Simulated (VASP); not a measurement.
**HgBr (Kuzminite): input slips in a phonon run and what they do**

Aim: see how common mistakes in a phonon run show up, on HgBr (Kuzminite). The starting structure is a measured crystal structure from the Crystallography Open Database.

Program: VASP 6.6.1. Level of theory: Kohn-Sham DFT with plane waves and PAW; LDA. Results are calculated unless marked as measured.

The database entry behind the starting cell is an old determination (1926), so it need not match the best structure at ambient conditions.

### Step 1. The starting structure

It takes space group I4/mmm (No. 139, tetragonal). The conventional cell has a = 4.660 Å, b = 4.660 Å, c = 11.120 Å, α = 90.00°, β = 90.00°, γ = 90.00°. Hg has 5 Br at 2.57 to 3.32 Å and 1 Hg at 2.58 Å nearest. Nearest to Br lie 5 Hg at 2.57 to 3.32 Å. Farther neighbours and most contacts between anions are not listed.

### Step 2. Reference modes

The cell comes from a relaxation at this level, not shown (110.67 Å³).

INCAR

```
SYSTEM = HgBr
PREC = Accurate
ENCUT = 450
EDIFF = 1E-08
NELM = 100
ISMEAR = 0
SIGMA = 0.03
LREAL = .FALSE.
ALGO = Normal
GGA = CA
NBANDS = 25
LORBIT = 11
LWAVE = .FALSE.
LCHARG = .FALSE.
KPAR = 4
IBRION = 8
LEPSILON = .TRUE.
ISIF = 2
```

POSCAR

```
HgBr
1.0
   -2.2276986862      2.2276986862      5.5750598188
    2.2276986862     -2.2276986862      5.5750598188
    2.2276986862      2.2276986862     -5.5750598188
Hg Br
2 2
Direct
    0.8844124121      0.8844124121      0.0000000000
    0.1155875879      0.1155875879      0.0000000000
    0.6530222009      0.6530222009      0.0000000000
    0.3469777991      0.3469777991      0.0000000000
```

KPOINTS

```
Automatic mesh
0
Gamma
6 6 6
0 0 0
```

The projector-augmented-wave data sets are Hg and Br (LDA family, release 64).

The run is started by

```bash
mpirun -np 4 vasp_std
```

The program printed:

```text
[banner, memory and clock lines left out]
running    4 mpi-ranks, on    1 nodes
 distrk:  each k-point on    1 cores,    4 groups
 distr:  one band on    1 cores,    1 groups

 POSCAR found type information on POSCAR HgBr
 POSCAR found :  2 types and       4 ions
 LDA part: xc-table for (Slater(with rela. corr.)+CA(PZ))
 , standard interpolation
 POSCAR, INCAR and KPOINTS ok, starting setup
 FFT: planning ... GRIDC
 FFT: planning ... GRID_SOFT
 FFT: planning ... GRID
 WAVECAR not read
 entering main loop
       N       E                     dE             d eps       ncg     rms          rms(c)
DAV:   1     0.254585134921E+03    0.25459E+03   -0.16565E+04  1500   0.122E+03
DAV:   2     0.628410082925E+01   -0.24830E+03   -0.24137E+03  1719   0.307E+02
DAV:   3    -0.812799757395E+01   -0.14412E+02   -0.14350E+02  1767   0.723E+01
DAV:   4    -0.825022504255E+01   -0.12223E+00   -0.12212E+00  1716   0.675E+00
DAV:   5    -0.825096211516E+01   -0.73707E-03   -0.73701E-03  1763   0.534E-01    0.983E+00
DAV:   6    -0.772175345046E+01    0.52921E+00   -0.99514E-01  1906   0.122E+01    0.724E+00
DAV:   7    -0.769235859449E+01    0.29395E-01   -0.45377E-01  1602   0.406E+00    0.294E+00
DAV:   8    -0.768580974986E+01    0.65488E-02   -0.86195E-02  1632   0.298E+00    0.443E-01
DAV:   9    -0.768406587370E+01    0.17439E-02   -0.11088E-02  1619   0.125E+00    0.136E-01
DAV:  10    -0.768399482631E+01    0.71047E-04   -0.77420E-04  1704   0.216E-01    0.486E-02
DAV:  11    -0.768398440959E+01    0.10417E-04   -0.17995E-04  1658   0.116E-01    0.306E-02
DAV:  12    -0.768398253545E+01    0.18741E-05   -0.26825E-05  1645   0.316E-02    0.129E-02
DAV:  13    -0.768398197885E+01    0.55660E-06   -0.30207E-06  1626   0.144E-02    0.502E-03
DAV:  14    -0.768398186719E+01    0.11166E-06   -0.93830E-07  1744   0.770E-03    0.944E-04
DAV:  15    -0.768398186073E+01    0.64638E-08   -0.13255E-07  1576   0.321E-03    0.856E-04
DAV:  16    -0.768398185964E+01    0.10900E-08   -0.40380E-09   834   0.329E-04
   1 F= -.76839819E+01 E0= -.76839819E+01  d E =-.340420E-12
 Linear response reoptimize wavefunctions to high precision
DAV:   1    -0.768398186016E+01   -0.52160E-09   -0.34545E-10   849   0.129E-04
DAV:   2    -0.768398186018E+01   -0.18190E-10   -0.54220E-11   807   0.417E-05
 Linear response G [H, r] |phi>, progress :
  Direction:   1
       N       E                     dE             d eps       ncg     rms
RMM:   1    -0.197702088864E+03   -0.19770E+03   -0.51929E+01  2977   0.790E+01
RMM:   2    -0.183491414556E+03    0.14211E+02   -0.11596E+01  2377   0.179E+01
RMM:   3    -0.183536424522E+03   -0.45010E-01   -0.13933E-01  2467   0.166E+00
RMM:   4    -0.183536579529E+03   -0.15501E-03   -0.30339E-03  2540   0.201E-01
RMM:   5    -0.183536564449E+03    0.15080E-04   -0.14272E-04  2572   0.280E-02
RMM:   6    -0.183536562066E+03    0.23828E-05   -0.51079E-05  2618   0.538E-03
RMM:   7    -0.183536561588E+03    0.47817E-06   -0.45076E-05  2379   0.235E-03
RMM:   8    -0.183536561573E+03    0.14965E-07   -0.61850E-05  1839   0.193E-03
RMM:   9    -0.183536561448E+03    0.12525E-06   -0.15948E-05  1641   0.188E-03
RMM:  10    -0.183536561137E+03    0.31075E-06   -0.86721E-05  1536   0.187E-03
RMM:  11    -0.183536561109E+03    0.28121E-07   -0.48022E-05  1491   0.187E-03
 Linear response G [H, r] |phi>, progress :
  Direction:   2
       N       E                     dE             d eps       ncg     rms
RMM:   1    -0.197590970416E+03   -0.19759E+03   -0.27563E+01  3012   0.796E+01
RMM:   2    -0.183462167639E+03    0.14129E+02   -0.12065E+01  2396   0.180E+01
RMM:   3    -0.183516591253E+03   -0.54424E-01   -0.15000E-01  2468   0.170E+00
RMM:   4    -0.183516707957E+03   -0.11670E-03   -0.34814E-03  2547   0.207E-01
RMM:   5    -0.183516677098E+03    0.30859E-04   -0.14172E-04  2571   0.298E-02
RMM:   6    -0.183516672249E+03    0.48487E-05   -0.15699E-05  2612   0.588E-03
RMM:   7    -0.183516671269E+03    0.98048E-06   -0.12914E-07  2377   0.256E-03
RMM:   8    -0.183516670986E+03    0.28242E-06   -0.30945E-05  1861   0.210E-03
RMM:   9    -0.183516670435E+03    0.55130E-06    0.99557E-05  1652   0.204E-03
RMM:  10    -0.183516669086E+03    0.13488E-05    0.14382E-04  1525   0.203E-03
RMM:  11    -0.183516668129E+03    0.95714E-06    0.11855E-04  1473   0.203E-03
 Linear response G [H, r] |phi>, progress :
  Direction:   3
       N       E                     dE             d eps       ncg     rms
RMM:   1    -0.168543979948E+03   -0.16854E+03    0.30050E+02  3493   0.869E+01
RMM:   2    -0.179372613423E+03   -0.10829E+02   -0.19556E+01  2386   0.240E+01
RMM:   3    -0.179505876235E+03   -0.13326E+00   -0.37111E-01  2452   0.219E+00
RMM:   4    -0.179511006177E+03   -0.51299E-02   -0.81844E-03  2520   0.277E-01
RMM:   5    -0.179511045392E+03   -0.39215E-04   -0.29081E-04  2541   0.425E-02
RMM:   6    -0.179511044250E+03    0.11423E-05   -0.28135E-05  2569   0.868E-03
RMM:   7    -0.179511045004E+03   -0.75479E-06    0.28547E-04  2295   0.356E-03
RMM:   8    -0.179511044247E+03    0.75752E-06    0.25597E-04  1805   0.275E-03
RMM:   9    -0.179511044626E+03   -0.37896E-06    0.31113E-04  1652   0.263E-03
RMM:  10    -0.179511044101E+03    0.52457E-06    0.22685E-04  1513   0.261E-03
RMM:  11    -0.179511044503E+03   -0.40198E-06    0.30069E-04  1444   0.260E-03
[...]
RMM:  10    -0.363736264063E+01   -0.25322E-03    0.71315E-07  2447   0.180E-03    0.882E-04
RMM:  11    -0.363741460627E+01   -0.51966E-04    0.18934E-06  2232   0.952E-04    0.128E-04
RMM:  12    -0.363740739518E+01    0.72111E-05   -0.10490E-06  2351   0.305E-04    0.106E-04
RMM:  13    -0.363741390801E+01   -0.65128E-05    0.15430E-07  1938   0.226E-04    0.254E-05
RMM:  14    -0.363741529084E+01   -0.13828E-05   -0.66887E-08  1070   0.115E-04    0.120E-05
RMM:  15    -0.363741598511E+01   -0.69427E-06   -0.80718E-07   843   0.113E-04    0.345E-06
 change of polarisation eV/A/(eV/A) component  3 :     0.225     0.346     5.672
 dielectric tensor                  component  3 :     0.368     0.567    10.274
 Linear response DOF=           4
 Linear response progress:
  Degree of freedom:   1/  4
       N       E                     dE             d eps       ncg     rms          rms(c)
RMM:   1    -0.382288107636E+00   -0.38229E+00   -0.15336E-01  5565   0.231E+00
RMM:   2    -0.380896836415E+00    0.13913E-02   -0.15377E-03  5297   0.265E-01    0.572E-02
RMM:   3    -0.380327797410E+00    0.56904E-03   -0.97068E-05  5221   0.476E-02    0.335E-02
RMM:   4    -0.379893249415E+00    0.43455E-03   -0.53230E-05  5411   0.350E-02    0.116E-02
RMM:   5    -0.379833442923E+00    0.59806E-04   -0.21256E-06  5733   0.754E-03    0.903E-04
RMM:   6    -0.379823369793E+00    0.10073E-04   -0.13760E-07  5387   0.172E-03    0.408E-04
RMM:   7    -0.379824152839E+00   -0.78305E-06   -0.14781E-08  5646   0.592E-04    0.865E-05
RMM:   8    -0.379824190468E+00   -0.37629E-07   -0.42477E-09  5792   0.132E-04    0.471E-05
RMM:   9    -0.379823937309E+00    0.25316E-06   -0.30574E-09  5726   0.879E-05    0.547E-06
RMM:  10    -0.379823938341E+00   -0.10322E-08   -0.35993E-09  5866   0.504E-05    0.156E-06
 first order change of Fermi-energy   0.13381E-01
 force on displaced ion       1 direction 1 :  -0.673   0.000   0.000
 Born effective charge ion    1 direction 1 :   1.614   0.000   0.000
 Linear response progress:
  Degree of freedom:   2/  4
       N       E                     dE             d eps       ncg     rms          rms(c)
RMM:   1    -0.387837494438E+00   -0.38784E+00   -0.14505E-01  2449   0.235E+00
RMM:   2    -0.384577618116E+00    0.32599E-02   -0.25240E-03  2290   0.309E-01    0.192E-01
RMM:   3    -0.383963719704E+00    0.61390E-03   -0.18541E-04  2453   0.645E-02    0.128E-01
RMM:   4    -0.383989029915E+00   -0.25310E-04   -0.67924E-05  2431   0.402E-02    0.322E-02
RMM:   5    -0.384285159419E+00   -0.29613E-03   -0.45438E-06  2457   0.131E-02    0.454E-03
RMM:   6    -0.384416070361E+00   -0.13091E-03   -0.32097E-07  2485   0.269E-03    0.144E-03
RMM:   7    -0.384462649716E+00   -0.46579E-04   -0.16594E-08  2463   0.707E-04    0.268E-04
RMM:   8    -0.384471063799E+00   -0.84141E-05   -0.82569E-09  2525   0.221E-04    0.901E-05
RMM:   9    -0.384471900069E+00   -0.83627E-06   -0.56981E-09  2547   0.110E-04    0.191E-05
RMM:  10    -0.384471655495E+00    0.24457E-06   -0.58366E-09  2570   0.585E-05    0.711E-06
RMM:  11    -0.384471514084E+00    0.14141E-06   -0.77406E-09  2566   0.539E-05    0.226E-06
RMM:  12    -0.384471578925E+00   -0.64842E-07   -0.14423E-08  2197   0.489E-05    0.670E-07
RMM:  13    -0.384471534673E+00    0.44253E-07   -0.24871E-09  1667   0.482E-05    0.152E-07
RMM:  14    -0.384471493829E+00    0.40844E-07   -0.82802E-09  1473   0.481E-05    0.656E-08
 first order change of Fermi-energy   0.92013E+00
 force on displaced ion       1 direction 3 :   0.000   0.000 -15.492
 Born effective charge ion    1 direction 3 :   0.000   0.000   2.545
 Linear response progress:
  Degree of freedom:   3/  4
       N       E                     dE             d eps       ncg     rms          rms(c)
RMM:   1    -0.144206671115E+00   -0.14421E+00    0.69957E-02  7499   0.153E+00
RMM:   2    -0.143103489179E+00    0.11032E-02   -0.20835E-03  5187   0.243E-01    0.489E-02
RMM:   3    -0.143201313308E+00   -0.97824E-04   -0.37592E-05  5440   0.289E-02    0.264E-02
RMM:   4    -0.143330519858E+00   -0.12921E-03   -0.11832E-05  5563   0.161E-02    0.402E-03
RMM:   5    -0.143346587969E+00   -0.16068E-04   -0.25671E-07  5618   0.277E-03    0.169E-03
RMM:   6    -0.143343668523E+00    0.29194E-05    0.15062E-08  5669   0.683E-04    0.595E-04
RMM:   7    -0.143343177505E+00    0.49102E-06    0.20616E-09  5677   0.306E-04    0.776E-05
RMM:   8    -0.143342982632E+00    0.19487E-06    0.13514E-09  5749   0.701E-05    0.279E-05
RMM:   9    -0.143342844352E+00    0.13828E-06    0.17885E-09  5801   0.505E-05    0.485E-06
RMM:  10    -0.143342848813E+00   -0.44610E-08   -0.12690E-11  5002   0.382E-05    0.238E-06
 first order change of Fermi-energy   0.12102E-01
 force on displaced ion       3 direction 1 :  -1.658   0.000   0.001
 Born effective charge ion    3 direction 1 :  -1.610   0.000  -0.000
 Linear response progress:
  Degree of freedom:   4/  4
       N       E                     dE             d eps       ncg     rms          rms(c)
RMM:   1    -0.149716059684E+00   -0.14972E+00    0.10045E-01  3307   0.162E+00
RMM:   2    -0.149493752243E+00    0.22231E-03   -0.21345E-03  2311   0.272E-01    0.180E-01
RMM:   3    -0.149663563822E+00   -0.16981E-03   -0.11813E-04  2382   0.542E-02    0.112E-01
RMM:   4    -0.150129362323E+00   -0.46580E-03   -0.40724E-05  2380   0.290E-02    0.213E-02
RMM:   5    -0.150100814679E+00    0.28548E-04   -0.13045E-06  2440   0.715E-03    0.505E-03
RMM:   6    -0.150066542015E+00    0.34273E-04   -0.35803E-07  2359   0.246E-03    0.154E-03
RMM:   7    -0.150062505394E+00    0.40366E-05   -0.22429E-08  2496   0.581E-04    0.367E-04
RMM:   8    -0.150060442843E+00    0.20626E-05   -0.12496E-08  2444   0.176E-04    0.496E-05
RMM:   9    -0.150060473182E+00   -0.30339E-07   -0.47127E-09  2541   0.763E-05    0.220E-05
RMM:  10    -0.150060664668E+00   -0.19149E-06   -0.40031E-09  2586   0.496E-05    0.671E-06
RMM:  11    -0.150060706606E+00   -0.41939E-07   -0.14531E-08  2460   0.411E-05    0.111E-06
RMM:  12    -0.150060619387E+00    0.87219E-07   -0.37522E-08  2053   0.377E-05    0.633E-07
RMM:  13    -0.150060686240E+00   -0.66853E-07   -0.18471E-08  1655   0.373E-05    0.188E-07
RMM:  14    -0.150060680658E+00    0.55816E-08   -0.19411E-08  1371   0.371E-05    0.537E-08
 first order change of Fermi-energy   0.29891E+00
 force on displaced ion       3 direction 3 :  -0.000  -0.000  -6.010
 Born effective charge ion    3 direction 3 :   0.000   0.000  -2.549
 Born effective charges drift removed
 Linear response finished
```

The job ended after 17 min (4 MPI ranks of Intel Xeon Platinum 8488C (Sapphire Rapids), shared host; peak memory 2.8 GiB).

Lines that name or quote the potential files are left out of all logs, and their timing lines are given in words.

[end of part 1 of 3]

[Lines on the potential files, build, host, timing and source positions are cut from VASP's logs without a mark.]

[Logs are printed without paths, hosts, clocks, repeated set-up lines and the standing remarks that a program may print on its own settings, such as how far it seeks lower states.]

[Hosts, paths, dates, database ids (printed as entryN), source tags and the programs' standing remarks are cut or masked in the printed files.]
